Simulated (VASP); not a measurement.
# Cu3Pd (P4/mmm) in VASP: single point with LDA

Aim: the single point of Cu3Pd with LDA.

Everything below comes from runs of VASP 6.6.1. Logs are shortened: lines on timing, memory, paths and dates and some standing lists are left out, and cuts for length are marked.

### 1 The cell of the first run

Symmetry: P4/mmm, No. 123, tetragonal system. Conventional cell: a = 3.697 Å, b = 3.697 Å, c = 3.659 Å, α = 90.00°, β = 90.00°, γ = 90.00°. Within 3.4 Å of Cu (site symmetry mmm) lie 8 Cu at 2.60 to 2.61 Å and 4 Pd at 2.60 Å. Cu (site symmetry 4/mmm) has 8 Cu at 2.60 Å and 4 Pd at 2.61 Å within 3.4 Å. Within 3.4 Å of Pd (site symmetry 4/mmm) lie 12 Cu at 2.60 to 2.61 Å.

### 2 Single point, LDA

File INCAR:

```
PREC = Accurate
ENCUT = 600
EDIFF = 1E-6
ISMEAR = 1
SIGMA = 0.1
LREAL = F
LASPH = T
NELM = 120
ALGO = Normal
ISIF = 2
LWAVE = F
LCHARG = F
GGA = CA
NBANDS = 30
GGA_COMPAT = F
```

File KPOINTS:

```
regular mesh
0
Gamma
  6 6 6
```

File POSCAR:

```
Cu3Pd
1.0
    3.6970000000      0.0000000000      0.0000000000
    0.0000000000      3.6970000000      0.0000000000
    0.0000000000      0.0000000000      3.6590000000
Cu Pd
3 1
Direct
    0.0000000000      0.5000000000      0.5000000000
    0.5000000000      0.0000000000      0.5000000000
    0.5000000000      0.5000000000      0.0000000000
    0.0000000000      0.0000000000      0.0000000000
```

Potentials or basis: VASP PAW LDA potentials, release 64 (Cu, Pd).

Launch:

```bash
> cat potpaw_LDA.64/Cu/POTCAR potpaw_LDA.64/Pd/POTCAR > POTCAR
> mpirun -np 1 vasp_std > vasp.out
```

OUTCAR:

```text
PREC = Accurate
   ENCUT = 600
   EDIFF = 1E-6
   ISMEAR = 1
   LREAL = F
   LASPH = T
   NELM = 120
   ISIF = 2
   GGA = CA

 ion  position               nearest neighbor table
   1  0.000  0.500  0.500-   3 2.60   4 2.60   3 2.60   4 2.60   4 2.60   4 2.60   3 2.60   3 2.60
                             2 2.61   2 2.61   2 2.61   2 2.61
   2  0.500  0.000  0.500-   3 2.60   4 2.60   3 2.60   4 2.60   3 2.60   3 2.60   4 2.60   4 2.60
                             1 2.61   1 2.61   1 2.61   1 2.61
   3  0.500  0.500  0.000-   1 2.60   2 2.60   1 2.60   2 2.60   2 2.60   2 2.60   1 2.60   1 2.60
                             4 2.61   4 2.61   4 2.61   4 2.61
   4  0.000  0.000  0.000-   1 2.60   2 2.60   1 2.60   2 2.60   1 2.60   1 2.60   2 2.60   2 2.60
                             3 2.61   3 2.61   3 2.61   3 2.61

  LATTYP: Found a simple tetragonal cell.
 ALAT       =     3.6970000000
 C/A-ratio  =     0.9897213957

  Lattice vectors:

 A1 = (   3.6970000000,   0.0000000000,   0.0000000000)
 A2 = (   0.0000000000,   3.6970000000,   0.0000000000)
 A3 = (   0.0000000000,   0.0000000000,   3.6590000000)

Analysis of symmetry for initial positions (statically):
=====================================================================
 Subroutine PRICEL returns:
 Original cell was already a primitive cell.

 Routine SETGRP: Setting up the symmetry group for a
 simple tetragonal supercell.

 Subroutine GETGRP returns: Found 16 space group operations
 (whereof 16 operations were pure point group operations)
 out of a pool of 16 trial point group operations.

The static configuration has the point symmetry D_4h.

Analysis of symmetry for dynamics (positions and initial velocities):
=====================================================================
 Subroutine PRICEL returns:
 Original cell was already a primitive cell.

 Routine SETGRP: Setting up the symmetry group for a
 simple tetragonal supercell.

 Subroutine GETGRP returns: Found 16 space group operations
 (whereof 16 operations were pure point group operations)
 out of a pool of 16 trial point group operations.

The dynamic configuration has the point symmetry D_4h.

 Subroutine INISYM returns: Found 16 space group operations
 (whereof 16 operations are pure point group operations),
 and found     1 'primitive' translations

----------------------------------------------------------------------------------------

                                     Primitive cell

  volume of cell :      50.0105

  direct lattice vectors                    reciprocal lattice vectors
     3.697000000  0.000000000  0.000000000     0.270489586  0.000000000  0.000000000
     0.000000000  3.697000000  0.000000000     0.000000000  0.270489586  0.000000000
     0.000000000  0.000000000  3.659000000     0.000000000  0.000000000  0.273298715

  length of vectors
     3.697000000  3.697000000  3.659000000     0.270489586  0.270489586  0.273298715

  position of ions in fractional coordinates (direct lattice)
     0.000000000  0.500000000  0.500000000
     0.500000000  0.000000000  0.500000000
     0.500000000  0.500000000  0.000000000
     0.000000000  0.000000000  0.000000000

  ion indices of the primitive-cell ions
   primitive index   ion index
                 1           1
                 2           2
                 3           3
                 4           4

----------------------------------------------------------------------------------------

 KPOINTS: regular mesh

Automatic generation of k-mesh.
 Grid dimensions read from file:
 generate k-points for:    6    6    6

 Generating k-lattice:

  Cartesian coordinates                     Fractional coordinates (reciprocal lattice)
     0.045081598  0.000000000  0.000000000     0.166666667  0.000000000  0.000000000
     0.000000000  0.045081598  0.000000000     0.000000000  0.166666667  0.000000000
     0.000000000  0.000000000  0.045549786     0.000000000  0.000000000  0.166666667

  Length of vectors
     0.045081598  0.045081598  0.045549786

  Shift w.r.t. Gamma in fractional coordinates (k-lattice)
     0.000000000  0.000000000  0.000000000

 Subroutine IBZKPT returns following result:
 ===========================================

 Found     40 irreducible k-points:

 Following reciprocal coordinates:
            Coordinates               Weight
  0.000000  0.000000  0.000000      1.000000
  0.166667  0.000000  0.000000      4.000000
  0.333333  0.000000  0.000000      4.000000
  0.500000  0.000000  0.000000      2.000000
  0.166667  0.166667  0.000000      4.000000
  0.333333  0.166667  0.000000      8.000000
[... 16 lines left out ...]
  0.333333  0.000000  0.333333      8.000000
  0.500000  0.000000  0.333333      4.000000
 [... further k-points ...]
   k-points           NKPTS =     40   k-points in BZ     NKDIM =     40   number of bands    NBANDS=     30
   number of dos      NEDOS =    301   number of ions     NIONS =      4
   total plane-waves  NPLWV =  27000
   dimension x,y,z NGX =    30 NGY =   30 NGZ =   30
   dimension x,y,z NGXF=    60 NGYF=   60 NGZF=   60
   ions per type =               3   1
   NGX,Y,Z   is equivalent  to a cutoff of  13.49, 13.49, 13.63 a.u.
   NGXF,Y,Z  is equivalent  to a cutoff of  26.98, 26.98, 27.26 a.u.
 SYSTEM =  unknown system
   PREC   = accura    normal or accurate (medium, high low for compatibility)
   ISTART =      0    job   : 0-new  1-cont  2-samecut
   ICHARG =      2    charge: 1-file 2-atom 10-const
   ISPIN  =      1    spin polarized calculation?
   LNONCOLLINEAR =      F non collinear calculations
   LSORBIT =      F    spin-orbit coupling
   LASPH  =      T    aspherical Exc in radial PAW
   ENCUT  =  600.0 eV  44.10 Ry    6.64 a.u.   7.38  7.38  7.31*2*pi/ulx,y,z
   NELM   =    120;   NELMIN=  2; NELMDL= -5     # of ELM steps
   EDIFF  = 0.1E-05   stopping-criterion for ELM
   LREAL  =      F    real-space projection
   EDIFFG = 0.1E-04   stopping-criterion for IOM
   NSW    =      0    number of steps for IOM
   IBRION =     -1    ionic relax: 0-MD 1-quasi-New 2-CG
   NFREE  =      0    steps in history (QN), initial steepest desc. (CG)
   ISIF   =      2    stress and relaxation
   ISYM   =      2    0-nonsym 1-usesym 2-fastsym
   POTIM  = 0.5000    time-step for ionic-motion
   TEBEG  =    0.0;   TEEND  =   0.0 temperature during run
   PSTRESS=    0.0 pullay stress
   NELECT =      43.0000    total number of electrons
   NUPDOWN=      -1.0000    fix difference up-down
   EMIN   =  10.00;   EMAX   =-10.00  energy-range for DOS
   EFERMI =   0.00;   METHOD = LEGACY
   ISMEAR =     1;   SIGMA  =   0.10  broadening in eV -4-tet -1-fermi 0-gaus
   EFERMI_NEDOS =   21; number of points for ismear=-14 and -15
   IALGO  =     38    algorithm
   IMIX   =      4    mixing-type and parameters
     AMIX     =   0.40;   BMIX     =  1.00
     AMIX_MAG =   1.60;   BMIX_MAG =  1.00
  volume/ion in A,a.u.               =      12.50        84.37
  Fermi-wavevector in a.u.,A,eV,Ry     =   1.556720  2.941775 32.972054  2.423378
  Thomas-Fermi vector in A             =   2.660475
   LORBIT       =      0    0 simple, 1 ext, 2 COOP (PROOUT), +10 PAW based schemes
   GGA     = CA    functional components
   LHFCALC =     F    Hartree Fock is set to
   AEXX    =    0.0000 exact exchange contribution
   IVDW    =     0    specifies the selected vdW correction
   LEPSILON=     F    determine dielectric tensor
   LRPA    =     F    only Hartree local field effects (RPA)
 non-spin polarized calculation
 Methfessel and Paxton  Order N= 1 SIGMA  =   0.10
  energy-cutoff  :      600.00
  volume of cell :       50.01
 maximum number of plane-waves:      1703
 NGX is ok and might be reduce to    30
   NGX = 15   NGY = 15   NGZ = 15

 number of electron      43.0000025 magnetization

 Free energy of the ion-electron system (eV)
  ---------------------------------------------------
  ext. energy  EPLUGINS =         0.00000000
  ---------------------------------------------------
  free energy    TOTEN  =       -20.92808754 eV

  energy without entropy =      -20.92548447  energy(sigma->0) =      -20.92721985

 E-fermi :   7.8882     XC(G=0): -13.2316

 val. band max:        7.8812701391   @ k =   0.5000   0.5000   0.1667
 cond. band min:       7.9166894855   @ k =   0.5000   0.1667   0.5000
 fundamental gap:      0.0354193463
 Fermi energy:         7.8881984509

 k-point     1 :       0.0000    0.0000    0.0000
  band No.  band energies     occupation
      1      -0.7356      2.00000
      2       2.7378      2.00000
      3       2.7448      2.00000
      4       3.4531      2.00000
      5       3.4588      2.00000
      6       3.4588      2.00000
[... 22 lines left out ...]
     29      19.9543      0.00000
     30      20.0616      0.00000

 k-point     2 :       0.1667    0.0000    0.0000
  band No.  band energies     occupation
      1      -0.4016      2.00000
      2       2.8589      2.00000
      3       2.8992      2.00000
      4       3.5537      2.00000
      5       3.5689      2.00000
      6       3.5789      2.00000
[... 22 lines left out ...]
     29      19.3678      0.00000
     30      19.5365      0.00000

 k-point     3 :       0.3333    0.0000    0.0000
  band No.  band energies     occupation
      1       0.5504      2.00000
      2       2.8455      2.00000
      3       3.2672      2.00000
      4       3.8049      2.00000
      5       3.9116      2.00000
      6       3.9335      2.00000
[... 22 lines left out ...]
     29      18.5350      0.00000
     30      19.1832      0.00000

 k-point     4 :       0.5000    0.0000    0.0000
  band No.  band energies     occupation
      1       1.8799      2.00000
      2       1.8994      2.00000
      3       3.4964      2.00000
      4       4.0180      2.00000
      5       4.2359      2.00000
      6       4.3106      2.00000
[... 616 lines left out ...]
     29      18.9946      0.00000
     30      21.3311      0.00000

 k-point    23 :       0.3333    0.0000    0.3333
  band No.  band energies     occupation
      1       1.6739      2.00000
      2       3.3994      2.00000
      3       3.6849      2.00000
      4       4.0364      2.00000
      5       4.0673      2.00000
      6       4.2308      2.00000
[... 22 lines left out ...]
     29      19.1671      0.00000
     30      20.4604      0.00000

 k-point    24 :       0.5000    0.0000    0.3333
  band No.  band energies     occupation
      1       2.5482      2.00000
      2       2.9735      2.00000
      3       3.9229      2.00000
      4       4.0888      2.00000
      5       4.2249      2.00000
      6       4.3158      2.00000
[... 22 lines left out ...]
     29      20.2822      0.00000
     30      20.7339      0.00000

 [... further k-points ...]
[... 5 lines left out ...]
  --------------------------------------------------------------------------------------
  -------------------------------------------------------------------------------------
  Total       -3.0787305     -3.0787305     -2.9181464      0.0000000     -0.0000000      0.0000000
  in kB      -98.6327066    -98.6327066    -93.4881019      0.0000000     -0.0000000      0.0000000
  external PRESSURE =     -96.9178383 kB  Pullay stress =       0.0000000 kB

 VOLUME and BASIS-vectors are now :
 -----------------------------------------------------------------------------
  energy-cutoff  :      600.00
  volume of cell :       50.01
      direct lattice vectors                 reciprocal lattice vectors
     3.697000000  0.000000000  0.000000000     0.270489586  0.000000000  0.000000000
     0.000000000  3.697000000  0.000000000     0.000000000  0.270489586  0.000000000
     0.000000000  0.000000000  3.659000000     0.000000000  0.000000000  0.273298715

 POSITION                                       TOTAL-FORCE (eV/Angst)
 -----------------------------------------------------------------------------------
      0.00000      1.84850      1.82950         0.000000      0.000000      0.000000
      1.84850      0.00000      1.82950         0.000000      0.000000      0.000000
      1.84850      1.84850      0.00000         0.000000      0.000000      0.000000
      0.00000      0.00000      0.00000         0.000000      0.000000      0.000000
 -----------------------------------------------------------------------------------
    total drift:                                0.000000      0.000000     -0.000000

  FREE ENERGIE OF THE ION-ELECTRON SYSTEM (eV)
  ---------------------------------------------------
  free  energy   TOTEN  =       -20.9280875429 eV

  energy  without entropy=      -20.9254844680  energy(sigma->0) =      -20.92721985
```

It took 2.4 min on 1 thread of Intel Xeon 8481C, shared host; peak memory 0.19 GiB.

Results:

```
Free energy            : -20.9281 eV
Pressure               : -9.7 GPa
Band gap on the k mesh : zero (an odd number of electrons rules out a gap without spin polarisation)
```

Stress tensor (GPa, compression positive):
```
-9.86  0.00  0.00
 0.00 -9.86  0.00
 0.00  0.00 -9.35
```

Caveat: the cell stands under tension.

The gap in the log of VASP goes by the Fermi energy; the results here count the filled bands.